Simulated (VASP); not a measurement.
# Nb2AlC: cell size against the level of theory

How close do the usual functionals, with and without dispersion, come to the cell of Nb2AlC? The levels: LDA, PBEsol, r2SCAN, r2SCAN + rVV10, vdW-DF-cx, optB86b-vdW and r2SCAN + D4. The start is a computed cell from the Materials Project.

Calculated with VASP 6.6.1; LDA; plane waves and PAW (Al, Nb_sv, C), in the first sound run; inputs show where later runs differ.

The experiments to compare with:

“Nickel-adsorbed two-dimensional Nb2C MXene for enhanced energy storage applications” (2022, pmc:8981252) reports for Nb2AlC, hexagonal MAX phase, by powder XRD, Cu K-alpha (MAX powder, 200 mesh, before etching): lattice constant c (c of the parent MAX phase from the (002) peak) 13.83 Å [c derived from the single (002) peak position, not a full refinement].

This is a report of a sequence of runs, with most program output left out.

## 1. Starting point

Before any relaxation, the start is as follows. The structure is hexagonal, space group P6_3/mmc (No. 194). The conventional cell has a = 3.123 Å, b = 3.123 Å, c = 13.938 Å, α = 90.00°, β = 90.00°, γ = 120.00°. Nearest to Al lie 6 Nb at 2.87 Å and 6 Al at 3.12 Å. Nearest to Nb lie 3 C at 2.19 Å and 3 Al at 2.87 Å. C has 6 Nb at 2.19 Å nearest. Farther neighbours are not listed.

## 2. Relaxation with LDA

Properties are meant for the cell that this level of theory prefers, so cell and atoms are relaxed first (ISIF = 3) until forces and stress are small; EDIFFG sets the threshold. LDA, the lowest rung, knows the local density alone.

The input, INCAR:

```
SYSTEM = Nb2AlC
PREC = Accurate
ENCUT = 560
EDIFF = 1E-06
NELM = 100
ISMEAR = -1
SIGMA = 0.05
LREAL = .FALSE.
ALGO = Normal
GGA = CA
NBANDS = 41
LASPH = .TRUE.
LORBIT = 11
LWAVE = .FALSE.
LCHARG = .FALSE.
KPAR = 8
IBRION = 2
NSW = 60
ISIF = 3
EDIFFG = -0.01
```

The input, POSCAR:

```
Nb2AlC
1.0
    3.1225695162      0.0000000000      0.0000000000
   -1.5612847581      2.7042245261      0.0000000000
    0.0000000000      0.0000000000     13.9380655300
Al Nb C
2 4 2
Direct
    0.3333333300      0.6666666700      0.7500000000
    0.6666666700      0.3333333300      0.2500000000
    0.3333333300      0.6666666700      0.0897486000
    0.6666666700      0.3333333300      0.5897486000
    0.6666666700      0.3333333300      0.9102514000
    0.3333333300      0.6666666700      0.4102514000
    0.0000000000      0.0000000000      0.0000000000
    0.0000000000      0.0000000000      0.5000000000
```

The input, KPOINTS:

```
Automatic mesh
0
Gamma
10 10 2
0 0 0
```

Potentials, in the order of the species: Al, Nb_sv and C (PBE family, release 64).

Started as:

```console
$ mpirun -np 8 vasp_std
```

The job ended after 70 s (8 MPI ranks of Intel Xeon 6975P-C (Granite Rapids), shared host; peak memory 2.6 GiB).

The PAW data sets were made with PBE, though LDA sets exist; this is a small mismatch. The run keeps the 24 symmetry operations of its start, so it cannot find a distortion of lower symmetry.

The steps of the relaxation:

| step | energy less that of the first step (eV) | largest force (eV/Å) | pressure (GPa) | volume (Å³) |
| --- | --- | --- | --- | --- |
| 1 | 0.0000 | 0.8331 | -9.19 | 117.69 |
| 2 | 0.5933 | 2.0864 | 24.96 | 103.90 |
| 3 | -0.1633 | 0.0785 | -0.22 | 113.06 |
| 4 | -0.1634 | 0.0550 | 0.04 | 112.93 |
| 5 | -0.1634 | 0.0369 | 0.25 | 112.84 |
| 6 | -0.1637 | 0.0306 | -0.26 | 113.15 |
| 7 | -0.1637 | 0.0327 | -0.14 | 113.07 |
| 8 | -0.1638 | 0.0242 | 0.06 | 113.04 |
| 9 | -0.1638 | 0.0030 | 0.00 | 113.05 |

| conventional cell, symmetrised | before | after | change |
| --- | --- | --- | --- |
| a (Å) | 3.123 | 3.081 | -1.3 % |
| b (Å) | 3.123 | 3.081 | -1.3 % |
| c (Å) | 13.938 | 13.753 | -1.3 % |
| volume (Å³/atom) | 14.71 | 14.13 | -3.9 % |

The atoms that moved most (Å, as changes of fractional coordinates times the final cell):

| atom | dx | dy | dz | length |
| --- | --- | --- | --- | --- |
| Nb6 | 0.000 | 0.000 | 0.015 | 0.015 |
| Nb3 | 0.000 | 0.000 | -0.015 | 0.015 |
| Nb4 | 0.000 | 0.000 | -0.015 | 0.015 |
| Nb5 | 0.000 | 0.000 | 0.015 | 0.015 |

Final coordinates:

```
Al Nb C
1.0
     3.08091    0.00000    0.00000
    -1.54045    2.66814    0.00000
     0.00000    0.00000   13.75287
Al Nb C
2 4 2
Cartesian
  0.0000 1.7788 10.3146
  1.5405 0.8894 3.4382
  0.0000 1.7788 1.2195
  1.5405 0.8894 8.0959
  1.5405 0.8894 12.5334
  0.0000 1.7788 5.6570
  0.0000 0.0000 0.0000
  0.0000 0.0000 6.8764
```

Numbers from this step:

* electrons: 66
* bands: 41
* irreducible k points: 28
* symmetry operations: 24
* free energy (TOTEN): -78.5188 eV
* energy at zero smearing: -78.5108 eV
* Fermi energy: 10.50 eV
* pressure: -0.004546 GPa
* metallic: yes
* SCF cycles over all ionic steps: 73

It ends with a largest force of 0.003 eV/Å and a pressure of 0.00 GPa. The conventional cell has a = 3.081 and c = 13.753 Å.

## 3. Relaxation with PBEsol

This step: PBEsol; plane waves and PAW (Al, Nb_sv, C) (VASP 6.6.1).

PBEsol restores the gradient expansion of exchange and is tuned for the cells of solids.

INCAR: that of step 2 with these lines changed.

```diff
@@ -9,3 +9,3 @@
 ALGO = Normal
-GGA = CA
+GGA = PS
 NBANDS = 41
```

POSCAR is that of step 2.

KPOINTS is that of step 2.

Started as:

```console
$ mpirun -np 8 vasp_std
```

Run time: 91 s. Hardware: 8 MPI ranks; peak memory 2.9 GiB; 9.7 min of CPU time.

The PAW data sets were made with PBE, which is usual practice but a small mismatch for other functionals.

Step by step:

| step | energy less that of the first step (eV) | largest force (eV/Å) | pressure (GPa) | volume (Å³) |
| --- | --- | --- | --- | --- |
| 1 | 0.0000 | 0.7470 | -6.31 | 117.69 |
| 2 | 0.2723 | 1.3629 | 16.03 | 108.10 |
| 3 | -0.0858 | 0.1464 | 0.15 | 114.40 |
| 4 | -0.0859 | 0.1330 | 0.29 | 114.34 |
| 5 | -0.0858 | 0.1193 | 0.43 | 114.27 |
| 6 | -0.0882 | 0.0033 | 0.21 | 114.59 |
| 7 | -0.0883 | 0.0220 | 0.20 | 114.64 |
| 8 | -0.0882 | 0.0283 | 0.17 | 114.65 |
| 9 | -0.0881 | 0.0268 | -0.38 | 114.91 |
| 10 | -0.0883 | 0.0065 | -0.05 | 114.75 |

| conventional cell, symmetrised | before | after | change |
| --- | --- | --- | --- |
| a (Å) | 3.123 | 3.094 | -0.9 % |
| b (Å) | 3.123 | 3.094 | -0.9 % |
| c (Å) | 13.938 | 13.841 | -0.7 % |
| volume (Å³/atom) | 14.71 | 14.34 | -2.5 % |

The atoms that moved most (Å, as changes of fractional coordinates times the final cell):

| atom | dx | dy | dz | length |
| --- | --- | --- | --- | --- |
| Nb6 | 0.000 | 0.000 | 0.019 | 0.019 |
| Nb3 | 0.000 | 0.000 | -0.019 | 0.019 |
| Nb4 | 0.000 | 0.000 | -0.019 | 0.019 |
| Nb5 | 0.000 | 0.000 | 0.019 | 0.019 |

Final coordinates:

```xyz
8
Lattice="3.0940 0.0000 0.0000 -1.5470 2.6795 0.0000 0.0000 0.0000 13.8412" Properties=species:S:1:pos:R:3 pbc="T T T"
Al    0.0000    1.7863   10.3809
Al    1.5470    0.8932    3.4603
Nb    0.0000    1.7863    1.2237
Nb    1.5470    0.8932    8.1443
Nb    1.5470    0.8932   12.6176
Nb    0.0000    1.7863    5.6970
C     0.0000    0.0000    0.0000
C     0.0000    0.0000    6.9206
```

Numbers from this step:

```
free energy (TOTEN)             : -76.0052 eV
energy at zero smearing         : -75.9970 eV
Fermi energy                    : 10.45 eV
pressure                        : -0.05405 GPa
SCF cycles over all ionic steps : 80
```

It ends at 14.34 Å³/atom, -2.5 % from the start, with -0.05 GPa left. The conventional cell has a = 3.094 and c = 13.841 Å.

## 4. Relaxation with r2SCAN

This step: r2SCAN; plane waves and PAW (Al, Nb_sv, C) (VASP 6.6.1).

r2SCAN adds the kinetic-energy density, costs more than a GGA and is run with LASPH.

INCAR: that of step 3 with these lines changed.

```diff
@@ -9,5 +9,5 @@
 ALGO = Normal
-GGA = PS
+METAGGA = R2SCAN
+LASPH = .TRUE.
 NBANDS = 41
-LASPH = .TRUE.
 LORBIT = 11
```

POSCAR is that of step 3.

KPOINTS is that of step 3.

Started as:

```console
$ mpirun -np 8 vasp_std
```

Wall time 3.4 min (8 MPI ranks); peak memory 3 GiB; 22 min of CPU time.

Step by step:

| step | energy less that of the first step (eV) | largest force (eV/Å) | pressure (GPa) | volume (Å³) |
| --- | --- | --- | --- | --- |
| 1 | 0.0000 | 0.4090 | -2.68 | 117.69 |
| 2 | 0.0468 | 0.5271 | 6.44 | 113.55 |
| 3 | -0.0183 | 0.1079 | 0.32 | 116.23 |
| 4 | -0.0183 | 0.1016 | 0.37 | 116.20 |
| 5 | -0.0204 | 0.0041 | 0.11 | 116.51 |
| 6 | -0.0204 | 0.0141 | 0.07 | 116.57 |
| 7 | -0.0204 | 0.0178 | 0.05 | 116.58 |
| 8 | -0.0204 | 0.0099 | -0.11 | 116.65 |

| conventional cell, symmetrised | before | after | change |
| --- | --- | --- | --- |
| a (Å) | 3.123 | 3.109 | -0.4 % |
| b (Å) | 3.123 | 3.109 | -0.4 % |
| c (Å) | 13.938 | 13.938 | +0.0 % |
| volume (Å³/atom) | 14.71 | 14.58 | -0.9 % |

The atoms that moved most (Å, as changes of fractional coordinates times the final cell):

| atom | dx | dy | dz | length |
| --- | --- | --- | --- | --- |
| Nb3 | 0.000 | 0.000 | -0.013 | 0.013 |
| Nb4 | 0.000 | 0.000 | -0.013 | 0.013 |
| Nb5 | 0.000 | 0.000 | 0.013 | 0.013 |
| Nb6 | 0.000 | 0.000 | 0.013 | 0.013 |

Final coordinates:

```cif
data_structure
_symmetry_space_group_name_H-M 'P 1'
_symmetry_Int_Tables_number 1
_cell_length_a 3.1087
_cell_length_b 3.1087
_cell_length_c 13.9381
_cell_angle_alpha 90.000
_cell_angle_beta 90.000
_cell_angle_gamma 120.000
_cell_volume 116.65
loop_
_atom_site_label
_atom_site_type_symbol
_atom_site_fract_x
_atom_site_fract_y
_atom_site_fract_z
_atom_site_occupancy
Al1 Al 0.33333 0.66667 0.75000 1
Al2 Al 0.66667 0.33333 0.25000 1
Nb3 Nb 0.33333 0.66667 0.08885 1
Nb4 Nb 0.66667 0.33333 0.58885 1
Nb5 Nb 0.66667 0.33333 0.91115 1
Nb6 Nb 0.33333 0.66667 0.41115 1
C7 C 0.00000 0.00000 0.00000 1
C8 C 0.00000 0.00000 0.50000 1
```

It ends at 14.58 Å³/atom, -0.9 % from the start, with -0.11 GPa left. The conventional cell has a = 3.109 and c = 13.938 Å.

## 5. Relaxation with r2SCAN + rVV10

This step: r2SCAN with rVV10; plane waves and PAW (Al, Nb_sv, C) (VASP 6.6.1).

LUSE_VDW switches on a nonlocal correlation term for dispersion.

INCAR: that of step 4 with these lines changed.

```diff
@@ -10,2 +10,6 @@
 METAGGA = R2SCAN
+LUSE_VDW = .TRUE.
+IVDW_NL = 2
+BPARAM = 11.95
+CPARAM = 0.0093
 LASPH = .TRUE.
```

POSCAR is that of step 4.

KPOINTS is that of step 4.

Started as:

```console
$ mpirun -np 8 vasp_std
```

Wall time 9 min (8 MPI ranks); peak memory 4.8 GiB; 65 min of CPU time.

Step by step:

| step | energy less that of the first step (eV) | largest force (eV/Å) | pressure (GPa) | volume (Å³) |
| --- | --- | --- | --- | --- |
| 1 | 0.0000 | 0.4046 | -3.55 | 117.69 |
| 2 | 0.0809 | 0.6809 | 8.38 | 112.22 |
| 3 | -0.0267 | 0.0751 | 0.15 | 115.83 |
| 4 | -0.0267 | 0.0681 | 0.22 | 115.79 |
| 5 | -0.0280 | 0.0068 | 0.09 | 115.96 |
| 6 | -0.0281 | 0.0116 | 0.06 | 116.02 |
| 7 | -0.0281 | 0.0111 | -0.10 | 116.10 |
| 8 | -0.0281 | 0.0044 | -0.01 | 116.04 |

| conventional cell, symmetrised | before | after | change |
| --- | --- | --- | --- |
| a (Å) | 3.123 | 3.103 | -0.6 % |
| b (Å) | 3.123 | 3.103 | -0.6 % |
| c (Å) | 13.938 | 13.916 | -0.2 % |
| volume (Å³/atom) | 14.71 | 14.51 | -1.4 % |

The atoms that moved most (Å, as changes of fractional coordinates times the final cell):

| atom | dx | dy | dz | length |
| --- | --- | --- | --- | --- |
| Nb6 | 0.000 | 0.000 | 0.011 | 0.011 |
| Nb3 | 0.000 | 0.000 | -0.011 | 0.011 |
| Nb4 | 0.000 | 0.000 | -0.011 | 0.011 |
| Nb5 | 0.000 | 0.000 | 0.011 | 0.011 |

Final coordinates:

```xyz
8
Lattice="3.1030 0.0000 0.0000 -1.5515 2.6873 0.0000 0.0000 0.0000 13.9165" Properties=species:S:1:pos:R:3 pbc="T T T"
Al    0.0000    1.7915   10.4373
Al    1.5515    0.8958    3.4791
Nb    0.0000    1.7915    1.2383
Nb    1.5515    0.8958    8.1965
Nb    1.5515    0.8958   12.6782
Nb    0.0000    1.7915    5.7199
C     0.0000    0.0000    0.0000
C     0.0000    0.0000    6.9582
```

It ends at 14.51 Å³/atom, -1.4 % from the start, with -0.01 GPa left. The conventional cell has a = 3.103 and c = 13.916 Å. Against plain r2SCAN, the dispersion term moves a by -0.2 % and c by -0.2 %.

## 6. Relaxation with vdW-DF-cx

This step: vdW-DF-cx; plane waves and PAW (Al, Nb_sv, C) (VASP 6.6.1).

vdW-DF-cx takes its exchange from the same plasmon model as its correlation.

INCAR: that of step 5 with these lines changed.

```diff
@@ -9,7 +9,5 @@
 ALGO = Normal
-METAGGA = R2SCAN
+GGA = CX
+AGGAC = 0
 LUSE_VDW = .TRUE.
-IVDW_NL = 2
-BPARAM = 11.95
-CPARAM = 0.0093
 LASPH = .TRUE.
```

POSCAR is that of step 5.

KPOINTS is that of step 5.

Started as:

```console
$ mpirun -np 8 vasp_std
```

Elapsed: 6.2 min, on 8 MPI ranks; peak memory 5.4 GiB.

It ends at 14.44 Å³/atom, -1.9 % from the start, with -0.08 GPa left. The conventional cell has a = 3.100 and c = 13.879 Å.

## 7. Relaxation with optB86b-vdW

This step: optB86b-vdW; plane waves and PAW (Al, Nb_sv, C) (VASP 6.6.1).

optB86b-vdW pairs nonlocal correlation with a less repulsive exchange of B86b form.

INCAR: that of step 6 with these lines changed.

```diff
@@ -9,5 +9,7 @@
 ALGO = Normal
-GGA = CX
+GGA = MK
 AGGAC = 0
 LUSE_VDW = .TRUE.
+PARAM1 = 0.1234
+PARAM2 = 1
 LASPH = .TRUE.
```

POSCAR is that of step 6.

KPOINTS is that of step 6.

Started as:

```console
$ mpirun -np 8 vasp_std
```

Elapsed: 5.8 min, on 8 MPI ranks; peak memory 5.4 GiB.

It ends at 14.54 Å³/atom, -1.1 % from the start, with -0.08 GPa left. The conventional cell has a = 3.110 and c = 13.890 Å.

## 8. Relaxation with r2SCAN + D4

This step: r2SCAN with D4; plane waves and PAW (Al, Nb_sv, C) (VASP 6.6.1).

A dispersion term adds the long-range attraction that semilocal functionals lack. D4 lets the coefficients depend on atomic charges too.

INCAR: that of step 7 with these lines changed.

```diff
@@ -9,7 +9,8 @@
 ALGO = Normal
-GGA = MK
-AGGAC = 0
-LUSE_VDW = .TRUE.
-PARAM1 = 0.1234
-PARAM2 = 1
+METAGGA = R2SCAN
+IVDW = 13
+VDW_S6 = 1
+VDW_S8 = 0.6018749
+VDW_A1 = 0.51559235
+VDW_A2 = 5.77342911
 LASPH = .TRUE.
```

POSCAR is that of step 7.

KPOINTS is that of step 7.

Started as:

```console
$ mpirun -np 8 vasp_std
```

Elapsed: 2.8 min, on 8 MPI ranks; peak memory 3 GiB.

Dispersion corrections of this kind ignore metallic screening and tend to overbind metals.

It ends at 14.48 Å³/atom, -1.6 % from the start, with 0.06 GPa left. The conventional cell has a = 3.102 and c = 13.900 Å. Against plain r2SCAN, the dispersion term moves a by -0.2 % and c by -0.3 %.

## 9. The cells as a table

This step: relaxed cells at several levels; plane waves and PAW (VASP 6.6.1).

No new run; the numbers come from the runs before.

Lengths are those of the conventional cell; cost is the wall time of each run, as given at its step, times its ranks, without the set-up around it. Results by level, by row:

| level | volume (Å³/atom) | change from the start (%) | a (Å) | c (Å) | cost (core minutes) |
| --- | --- | --- | --- | --- | --- |
| LDA | 14.13 | -3.9 | 3.081 | 13.75 | 9.33 |
| PBEsol | 14.34 | -2.5 | 3.094 | 13.84 | 12.1 |
| r2SCAN | 14.58 | -0.9 | 3.109 | 13.94 | 27.5 |
| r2SCAN + rVV10 | 14.51 | -1.4 | 3.103 | 13.92 | 71.7 |
| vdW-DF-cx | 14.44 | -1.9 | 3.1 | 13.88 | 49.5 |
| optB86b-vdW | 14.54 | -1.1 | 3.11 | 13.89 | 46.3 |
| r2SCAN + D4 | 14.48 | -1.6 | 3.102 | 13.9 | 22.7 |

## 10. Results

```json
{"volume, LDA": "14.13 Å³/atom", "volume, PBEsol": "14.34 Å³/atom", "volume, r2SCAN": "14.58 Å³/atom", "volume, r2SCAN + rVV10": "14.51 Å³/atom", "volume, vdW-DF-cx": "14.44 Å³/atom", "volume, optB86b-vdW": "14.54 Å³/atom", "volume, r2SCAN + D4": "14.48 Å³/atom"}
```

For Nb2AlC the levels give volumes between 14.13 Å³/atom (LDA) and 14.58 Å³/atom (r2SCAN), a spread of 3.2 %, while the cost of the finished runs spans a factor of 7.7. Only c has a measured value here, so the levels are not ranked on the whole cell. The costs hold the number of ionic steps as well as the price of the functional. Adding rVV10 to r2SCAN changes the volume by -0.5 % (a by -0.2 % and c by -0.2 %). Adding D4 to r2SCAN changes the volume by -0.7 % (a by -0.2 % and c by -0.3 %). Pairwise corrections of the D and TS kind ignore the screening in a metal, so they may overbind here. Within 0.02 Å all end in space group P6_3/mmc; the runs can't lower the symmetry of the start. Each is a single relaxation on the plane waves of the start cell, so larger changes of volume carry a basis-set error that was not tested here.

Computed beside measured:

| quantity | measured | LDA | PBEsol | r2SCAN | r2SCAN + rVV10 | vdW-DF-cx | optB86b-vdW | r2SCAN + D4 |
| --- | --- | --- | --- | --- | --- | --- | --- | --- |
| lattice constant c (Å) | 13.83 | 13.753 (-0.6 %) | 13.841 (+0.1 %) | 13.938 (+0.8 %) | 13.916 (+0.6 %) | 13.879 (+0.4 %) | 13.890 (+0.4 %) | 13.900 (+0.5 %) |

Measured values from pmc:8981252 (2022).

Verdict: For the lattice constant c, of the levels listed nearest comes PBEsol (+0.1 %, good agreement) and farthest r2SCAN (+0.8 %, good agreement). The grades are ours: good and fair within 0.8 and 2 % for the lattice constant c. For lattice constants the calculation has a static lattice, without zero-point motion or thermal expansion.

[Lines on the potential files, build, host, timing and source positions are cut from VASP's logs without a mark.]

[Logs are printed without paths, hosts, clocks, repeated set-up lines and the standing remarks that a program may print on its own settings, such as how far it seeks lower states.]

[Hosts, paths, dates, database ids (printed as entryN), source tags and the programs' standing remarks are cut or masked in the printed files.]

[A measured line is paired with the nearest computed mode of its activity, which favours agreement.]

[In band tables of VASP the shares of atoms and orbitals are scaled to a sum of 1 inside the atoms' spheres.]
